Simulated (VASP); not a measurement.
## DyHg under changes of volume

One of the cells (25.334 Å³/atom); the others are scaled copies at fixed shape and fractional positions:

```
Hg Dy
1.0
     3.70035    0.00000    0.00000
     0.00000    3.70035    0.00000
     0.00000    0.00000    3.70035
Hg Dy
1 1
Direct
  0.50000 0.50000 0.50000
  0.00000 0.00000 0.00000
```

```yaml
Program: VASP 6.6.1
Functional: PBE
Potentials_or_basis: VASP PAW PBE potentials, release 64 (Hg, Dy)
Cutoff: 520 eV
k_mesh: 7 × 7 × 7
Occupations: fermi-dirac, width 0.05 eV
Spin: collinear spin, ferromagnetic start
Starting_moments: "[0.0, 5.0] μB"
```

```tsv
volume (Å³/atom)	energy over the lowest point (meV/atom)	pressure (GPa)	moment (μB per cell)
23.347	?	?	?
23.843	68.97	8.2	4.62
24.340	46.26	6.5	4.62
25.334	15.13	3.6	4.61
25.830	5.75	2.3	4.61
26.327	0.00	1.2	4.60
```

Problem. What does the run at 23.347 Å³/atom give?

Solution. Energy over the lowest point 97.23 meV/atom; pressure 10.0 GPa; moment 4.62 μB per cell.

Worked out: A Birch-Murnaghan fit of order 3 (a polynomial in V^(-2/3)) to the other rows has its minimum at 26.99 Å³/atom, just outside them, with B0 = V·E''(V) = 50 GPa and B' = 4.5. It gives 97.06 meV/atom at 23.347 Å³/atom, against the run's 97.23, and -dE/dV = 10.0 GPa, against 10.0. 

Energies are extrapolated to zero smearing.

Caveats: the magnetic or orbital state may not be the lowest; without U or exact exchange the f levels are misplaced, which can shift volumes.

Run times: 6 timed runs behind this (PBE equation of state; inputs of 2 atoms) took 83 s to 1.9 min of wall time each (median 1.7 min), on one MPI rank of AMD EPYC 7R13 (Zen 3). Launch command: `mpirun -np 1 vasp_std > vasp.out`. The hosts were shared, so the times are rough.
